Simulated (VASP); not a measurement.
# SrAl2H2 (P-3m1) in VASP: single point with r2SCAN

Aim: the single point of SrAl2H2 with r2SCAN.

Program: VASP 6.6.1. These are calculated values, not measurements. Logs are shortened: lines on timing, memory, paths and dates and some standing lists are left out, and cuts for length are marked.

## Step 1: The cell of the first run

Symmetry: P-3m1, No. 164, trigonal system. The conventional cell has a = 4.520 Å, b = 4.520 Å, c = 4.769 Å, α = 90.00°, β = 90.00°, γ = 120.00°. Sr (site symmetry -3m) has 6 H at 2.66 Å and 6 Al at 3.41 Å within 3.5 Å. Within 2.3 Å of Al (site symmetry 3m) lie 1 H at 1.70 Å. H (site symmetry 3m) has 1 Al at 1.70 Å within 2.3 Å.

## Step 2: Single point, r2SCAN

The input, POSCAR:

```
SrAl2H2
1.0
    4.5199221200      0.0000000000      0.0000000000
   -2.2599610600      3.9143673800      0.0000000000
    0.0000000000      0.0000000000      4.7690001000
Sr Al H
1 2 2
Direct
    0.0000000000      0.0000000000      0.0000000000
    0.3333333300      0.6666666700      0.4592348300
    0.6666666700      0.3333333300      0.5407651700
    0.3333333300      0.6666666700      0.1030781000
    0.6666666700      0.3333333300      0.8969219000
```

The input, INCAR.step1:

```
SYSTEM = SrAl2H2
PREC = Accurate ; ENCUT = 550
ISMEAR = -1 ; SIGMA = 0.1
LREAL = .False. ; LASPH = .True.
NELM = 120 ; NBANDS = 17
GGA = PE ; ALGO = Normal
EDIFF = 1E-5 ; LWAVE = .True.
LCHARG = .False. ; GGA_COMPAT = .False.
```

The input, INCAR.step2:

```
SYSTEM = SrAl2H2
PREC = Accurate ; ENCUT = 550
EDIFF = 1E-6 ; ISMEAR = -1
SIGMA = 0.1 ; LREAL = .False.
LASPH = .True. ; NELM = 120
ALGO = Normal ; ISIF = 2
LWAVE = .False. ; LCHARG = .False.
METAGGA = R2SCAN ; LMIXTAU = .True.
NBANDS = 17 ; ISTART = 1
GGA_COMPAT = .False.
```

The input, KPOINTS:

```
Automatic mesh
0
Gamma
  9 9 7
  0 0 0
```

Potentials or basis: VASP PAW PBE potentials, release 64 (Sr_sv, Al, H).

Command:

```bash
> cat potpaw_PBE.64/Sr_sv/POTCAR potpaw_PBE.64/Al/POTCAR potpaw_PBE.64/H/POTCAR > POTCAR
> cp INCAR.step1 INCAR
> mpirun -np 1 vasp_std > vasp.out
> cp INCAR.step2 INCAR
> mpirun -np 1 vasp_std > vasp.out
```

OUTCAR:

```text
SYSTEM = SrAl2H2
   PREC = Accurate
   ENCUT = 550
   EDIFF = 1E-6
   ISMEAR = -1
   LREAL = .False.
   LASPH = .True.
   NELM = 120
   ISIF = 2
   METAGGA = R2SCAN
   ISTART = 1

 ion  position               nearest neighbor table
   1  0.000  0.000  0.000-   4 2.66   5 2.66   5 2.66   4 2.66   5 2.66   4 2.66   2 3.41   3 3.41
                             2 3.41   3 3.41   3 3.41   2 3.41   3 3.67   2 3.67   3 3.67   2 3.67
   2  0.333  0.667  0.459-   4 1.70   3 2.64   3 2.64   3 2.64   1 3.41   1 3.41   1 3.41   1 3.67
                             1 3.67   1 3.67
   3  0.667  0.333  0.541-   5 1.70   2 2.64   2 2.64   2 2.64   1 3.41   1 3.41   1 3.41   1 3.67
                             1 3.67   1 3.67
   4  0.333  0.667  0.103-   2 1.70   1 2.66   1 2.66   1 2.66
   5  0.667  0.333  0.897-   3 1.70   1 2.66   1 2.66   1 2.66

  LATTYP: Found a hexagonal cell.
 ALAT       =     4.5199221200
 C/A-ratio  =     1.0551066973

  Lattice vectors:

 A1 = (   4.5199221200,   0.0000000000,   0.0000000000)
 A2 = (  -2.2599610600,   3.9143673800,   0.0000000000)
 A3 = (   0.0000000000,   0.0000000000,   4.7690001000)

Analysis of symmetry for initial positions (statically):
=====================================================================
 Subroutine PRICEL returns:
 Original cell was already a primitive cell.

 Routine SETGRP: Setting up the symmetry group for a
 hexagonal supercell.

 Subroutine GETGRP returns: Found 12 space group operations
 (whereof 12 operations were pure point group operations)
 out of a pool of 24 trial point group operations.

The static configuration has the point symmetry D_3d.

Analysis of symmetry for dynamics (positions and initial velocities):
=====================================================================
 Subroutine PRICEL returns:
 Original cell was already a primitive cell.

 Routine SETGRP: Setting up the symmetry group for a
 hexagonal supercell.

 Subroutine GETGRP returns: Found 12 space group operations
 (whereof 12 operations were pure point group operations)
 out of a pool of 24 trial point group operations.

The dynamic configuration has the point symmetry D_3d.

 Subroutine INISYM returns: Found 12 space group operations
 (whereof 12 operations are pure point group operations),
 and found     1 'primitive' translations

----------------------------------------------------------------------------------------

                                     Primitive cell

  volume of cell :      84.3762

  direct lattice vectors                    reciprocal lattice vectors
     4.519922120  0.000000000  0.000000000     0.221242750  0.127734561  0.000000000
    -2.259961060  3.914367380  0.000000000     0.000000000  0.255469123  0.000000000
     0.000000000  0.000000000  4.769000100     0.000000000  0.000000000  0.209687561

  length of vectors
     4.519922120  4.519922121  4.769000100     0.255469123  0.255469123  0.209687561

  position of ions in fractional coordinates (direct lattice)
     0.000000000  0.000000000  0.000000000
     0.333333330  0.666666670  0.459234830
     0.666666670  0.333333330  0.540765170
     0.333333330  0.666666670  0.103078100
     0.666666670  0.333333330  0.896921900

  ion indices of the primitive-cell ions
   primitive index   ion index
                 1           1
                 2           2
                 3           3
                 4           4
                 5           5

----------------------------------------------------------------------------------------

 KPOINTS: Automatic mesh

Automatic generation of k-mesh.
 Grid dimensions read from file:
 generate k-points for:    9    9    7

 Generating k-lattice:

  Cartesian coordinates                     Fractional coordinates (reciprocal lattice)
     0.024582528  0.014192729  0.000000000     0.111111111  0.000000000  0.000000000
     0.000000000  0.028385458  0.000000000     0.000000000  0.111111111  0.000000000
     0.000000000  0.000000000  0.029955366     0.000000000  0.000000000  0.142857143

  Length of vectors
     0.028385458  0.028385458  0.029955366

  Shift w.r.t. Gamma in fractional coordinates (k-lattice)
     0.000000000  0.000000000  0.000000000

 Subroutine IBZKPT returns following result:
 ===========================================

 Found     69 irreducible k-points:

 Following reciprocal coordinates:
            Coordinates               Weight
  0.000000  0.000000  0.000000      1.000000
  0.111111  0.000000  0.000000      6.000000
  0.222222 -0.000000  0.000000      6.000000
  0.333333 -0.000000  0.000000      6.000000
  0.444444 -0.000000  0.000000      6.000000
  0.111111  0.111111  0.000000      6.000000
[... 16 lines left out ...]
  0.222222  0.111111  0.142857     12.000000
 -0.111111  0.333333  0.142857     12.000000
 [... further k-points ...]
   k-points           NKPTS =     69   k-points in BZ     NKDIM =     69   number of bands    NBANDS=     17
   number of dos      NEDOS =    301   number of ions     NIONS =      5
   total plane-waves  NPLWV =  46656
   dimension x,y,z NGX =    36 NGY =   36 NGZ =   36
   dimension x,y,z NGXF=    72 NGYF=   72 NGZF=   72
   ions per type =               1   2   2
   NGX,Y,Z   is equivalent  to a cutoff of  13.24, 13.24, 12.55 a.u.
   NGXF,Y,Z  is equivalent  to a cutoff of  26.48, 26.48, 25.10 a.u.
 SYSTEM =  SrAl2H2
   PREC   = accura    normal or accurate (medium, high low for compatibility)
   ISTART =      1    job   : 0-new  1-cont  2-samecut
   ICHARG =      0    charge: 1-file 2-atom 10-const
   ISPIN  =      1    spin polarized calculation?
   LNONCOLLINEAR =      F non collinear calculations
   LSORBIT =      F    spin-orbit coupling
   LASPH  =      T    aspherical Exc in radial PAW
   ENCUT  =  550.0 eV  40.42 Ry    6.36 a.u.   8.64  8.64  9.12*2*pi/ulx,y,z
   NELM   =    120;   NELMIN=  2; NELMDL=  0     # of ELM steps
   EDIFF  = 0.1E-05   stopping-criterion for ELM
   LREAL  =      F    real-space projection
   EDIFFG = 0.1E-04   stopping-criterion for IOM
   NSW    =      0    number of steps for IOM
   IBRION =     -1    ionic relax: 0-MD 1-quasi-New 2-CG
   NFREE  =      0    steps in history (QN), initial steepest desc. (CG)
   ISIF   =      2    stress and relaxation
   ISYM   =      2    0-nonsym 1-usesym 2-fastsym
   POTIM  = 0.5000    time-step for ionic-motion
   TEBEG  =    0.0;   TEEND  =   0.0 temperature during run
   PSTRESS=    0.0 pullay stress
   NELECT =      18.0000    total number of electrons
   NUPDOWN=      -1.0000    fix difference up-down
   EMIN   =  10.00;   EMAX   =-10.00  energy-range for DOS
   EFERMI =   0.00;   METHOD = LEGACY
   ISMEAR =    -1;   SIGMA  =   0.10  broadening in eV -4-tet -1-fermi 0-gaus
   EFERMI_NEDOS =   21; number of points for ismear=-14 and -15
   IALGO  =     38    algorithm
   IMIX   =      4    mixing-type and parameters
     AMIX     =   0.40;   BMIX     =  1.00
     AMIX_MAG =   1.60;   BMIX_MAG =  1.00
  volume/ion in A,a.u.               =      16.88       113.88
  Fermi-wavevector in a.u.,A,eV,Ry     =   0.978196  1.848522 13.018961  0.956867
  Thomas-Fermi vector in A             =   2.108952
   LORBIT       =      0    0 simple, 1 ext, 2 COOP (PROOUT), +10 PAW based schemes
   METAGGA = R2SCAN    functional components
   LHFCALC =     F    Hartree Fock is set to
   AEXX    =    0.0000 exact exchange contribution
   IVDW    =     0    specifies the selected vdW correction
   LEPSILON=     F    determine dielectric tensor
   LRPA    =     F    only Hartree local field effects (RPA)
 non-spin polarized calculation
  energy-cutoff  :      550.00
  volume of cell :       84.38
 maximum number of plane-waves:      2509
 NGX is ok and might be reduce to    36
   NGX = 17   NGY = 17   NGZ = 19

 number of electron      18.0000000 magnetization

 Free energy of the ion-electron system (eV)
  ---------------------------------------------------
  ext. energy  EPLUGINS =         0.00000000
  ---------------------------------------------------
  free energy    TOTEN  =       -37.35439147 eV

  energy without entropy =      -37.34592054  energy(sigma->0) =      -37.35015600

 E-fermi :   4.1128     XC(G=0):  -9.4475

 val. band max:        4.0472510264   @ k =   0.4444  -0.0000   0.0000
 cond. band min:       4.2298994594   @ k =   0.3333  -0.0000   0.1429
 fundamental gap:      0.1826484330
 Fermi energy:         4.1127516277

 k-point     1 :       0.0000    0.0000    0.0000
  band No.  band energies     occupation
      1     -33.2103      2.00000
      2     -14.6223      2.00000
      3     -14.5667      2.00000
      4     -14.5667      2.00000
      5      -5.1105      2.00000
      6      -0.5978      2.00000
[... 9 lines left out ...]
     16       8.7727      0.00000
     17       8.7727      0.00000

 k-point     2 :       0.1111    0.0000    0.0000
  band No.  band energies     occupation
      1     -33.2096      2.00000
      2     -14.6201      2.00000
      3     -14.5832      2.00000
      4     -14.5697      2.00000
      5      -4.9818      2.00000
      6      -0.7728      2.00000
[... 9 lines left out ...]
     16       8.6807      0.00000
     17       9.0460      0.00000

 k-point     3 :       0.2222   -0.0000    0.0000
  band No.  band energies     occupation
      1     -33.2080      2.00000
      2     -14.6249      2.00000
      3     -14.6142      2.00000
      4     -14.5772      2.00000
      5      -4.6134      2.00000
      6      -1.2255      2.00000
[... 9 lines left out ...]
     16       9.2562      0.00000
     17       9.8866      0.00000

 k-point     4 :       0.3333   -0.0000    0.0000
  band No.  band energies     occupation
      1     -33.2061      2.00000
      2     -14.6707      2.00000
      3     -14.6079      2.00000
      4     -14.5857      2.00000
      5      -4.0573      2.00000
      6      -1.8265      2.00000
[... 9 lines left out ...]
     16       9.8059      0.00000
     17      10.6844      0.00000

 k-point     5 :       0.4444   -0.0000    0.0000
  band No.  band energies     occupation
      1     -33.2049      2.00000
      2     -14.7002      2.00000
      3     -14.6036      2.00000
      4     -14.5912      2.00000
      5      -3.4286      2.00000
      6      -2.4596      2.00000
[... 9 lines left out ...]
     16      10.5719      0.00000
     17      11.8275      0.00000

 k-point     6 :       0.1111    0.1111    0.0000
  band No.  band energies     occupation
      1     -33.2085      2.00000
      2     -14.6162      2.00000
      3     -14.6106      2.00000
      4     -14.5764      2.00000
      5      -4.7333      2.00000
      6      -1.0808      2.00000
[... 9 lines left out ...]
     16       8.8172      0.00000
     17       9.0854      0.00000
[... 281 lines left out ...]
 k-point    21 :       0.0000    0.4444    0.1429
  band No.  band energies     occupation
      1     -33.2047      2.00000
      2     -14.6981      2.00000
      3     -14.6119      2.00000
      4     -14.5903      2.00000
      5      -3.3906      2.00000
      6      -2.3178      2.00000
[... 9 lines left out ...]
     16      10.6960      0.00000
     17      10.9561      0.00000

 k-point    22 :       0.1111    0.1111    0.1429
  band No.  band energies     occupation
      1     -33.2083      2.00000
      2     -14.6260      2.00000
      3     -14.6092      2.00000
      4     -14.5756      2.00000
      5      -4.6051      2.00000
      6      -1.2966      2.00000
[... 9 lines left out ...]
     16       9.0204      0.00000
     17       9.6514      0.00000

 k-point    23 :       0.2222    0.1111    0.1429
  band No.  band energies     occupation
      1     -33.2065      2.00000
      2     -14.6494      2.00000
      3     -14.6187      2.00000
      4     -14.5871      2.00000
      5      -4.1491      2.00000
      6      -1.6703      2.00000
[... 9 lines left out ...]
     16       9.3204      0.00000
     17      10.0633      0.00000

 k-point    24 :      -0.1111    0.3333    0.1429
  band No.  band energies     occupation
      1     -33.2065      2.00000
      2     -14.6490      2.00000
      3     -14.6191      2.00000
      4     -14.5871      2.00000
      5      -4.1664      2.00000
      6      -1.5867      2.00000
[... 9 lines left out ...]
     16       9.4297      0.00000
     17       9.8091      0.00000

 [... further k-points ...]

------------------------ aborting loop because EDIFF is reached ----------------------------------------

  FORCE on cell =-STRESS in cart. coord.  units (eV):
  Direction    XX          YY          ZZ          XY          YZ          ZX
  --------------------------------------------------------------------------------------
  -------------------------------------------------------------------------------------
  Total       -0.0224301     -0.0224301     -0.0000207      0.0000000      0.0000000      0.0000000
  in kB       -0.4259142     -0.4259142     -0.0003939      0.0000000      0.0000000      0.0000000
  external PRESSURE =      -0.2840741 kB  Pullay stress =       0.0000000 kB

 VOLUME and BASIS-vectors are now :
 -----------------------------------------------------------------------------
  energy-cutoff  :      550.00
  volume of cell :       84.38
      direct lattice vectors                 reciprocal lattice vectors
     4.519922120  0.000000000  0.000000000     0.221242750  0.127734561  0.000000000
    -2.259961060  3.914367380  0.000000000     0.000000000  0.255469123  0.000000000
     0.000000000  0.000000000  4.769000100     0.000000000  0.000000000  0.209687561

 POSITION                                       TOTAL-FORCE (eV/Angst)
 -----------------------------------------------------------------------------------
      0.00000      0.00000      0.00000         0.000000      0.000000     -0.000000
     -0.00000      2.60958      2.19009         0.000000     -0.000000      0.001183
      2.25996      1.30479      2.57891         0.000000      0.000000     -0.001183
     -0.00000      2.60958      0.49158        -0.000000      0.000000      0.012435
      2.25996      1.30479      4.27742         0.000000     -0.000000     -0.012435
 -----------------------------------------------------------------------------------
    total drift:                               -0.000000      0.000000     -0.000000

  FREE ENERGIE OF THE ION-ELECTRON SYSTEM (eV)
  ---------------------------------------------------
  free  energy   TOTEN  =       -37.3543914668 eV

  energy  without entropy=      -37.3459205409  energy(sigma->0) =      -37.35015600
```

Run time: 6.8 min. Hardware: 1 thread of Intel Xeon (Emerald Rapids), shared host; peak memory 0.29 GiB.

What came out:

```
Free energy            : -37.3544 eV
Pressure               : 0.0 GPa
Largest force          : 0.012 eV/Å
Band gap on the k mesh : zero (bands 9 and 10 overlap by 0.33 eV)
```

Forces in eV/Å, atoms in the order of the input:
```
Sr   0.000  0.000  0.000
Al   0.000  0.000  0.001
Al   0.000  0.000 -0.001
H    0.000  0.000  0.012
H    0.000  0.000 -0.012
```

Caveat: the PAW data sets were made with another functional, which shifts forces and pressure a little.

The gap in the log of VASP goes by the Fermi energy; the results here count the filled bands.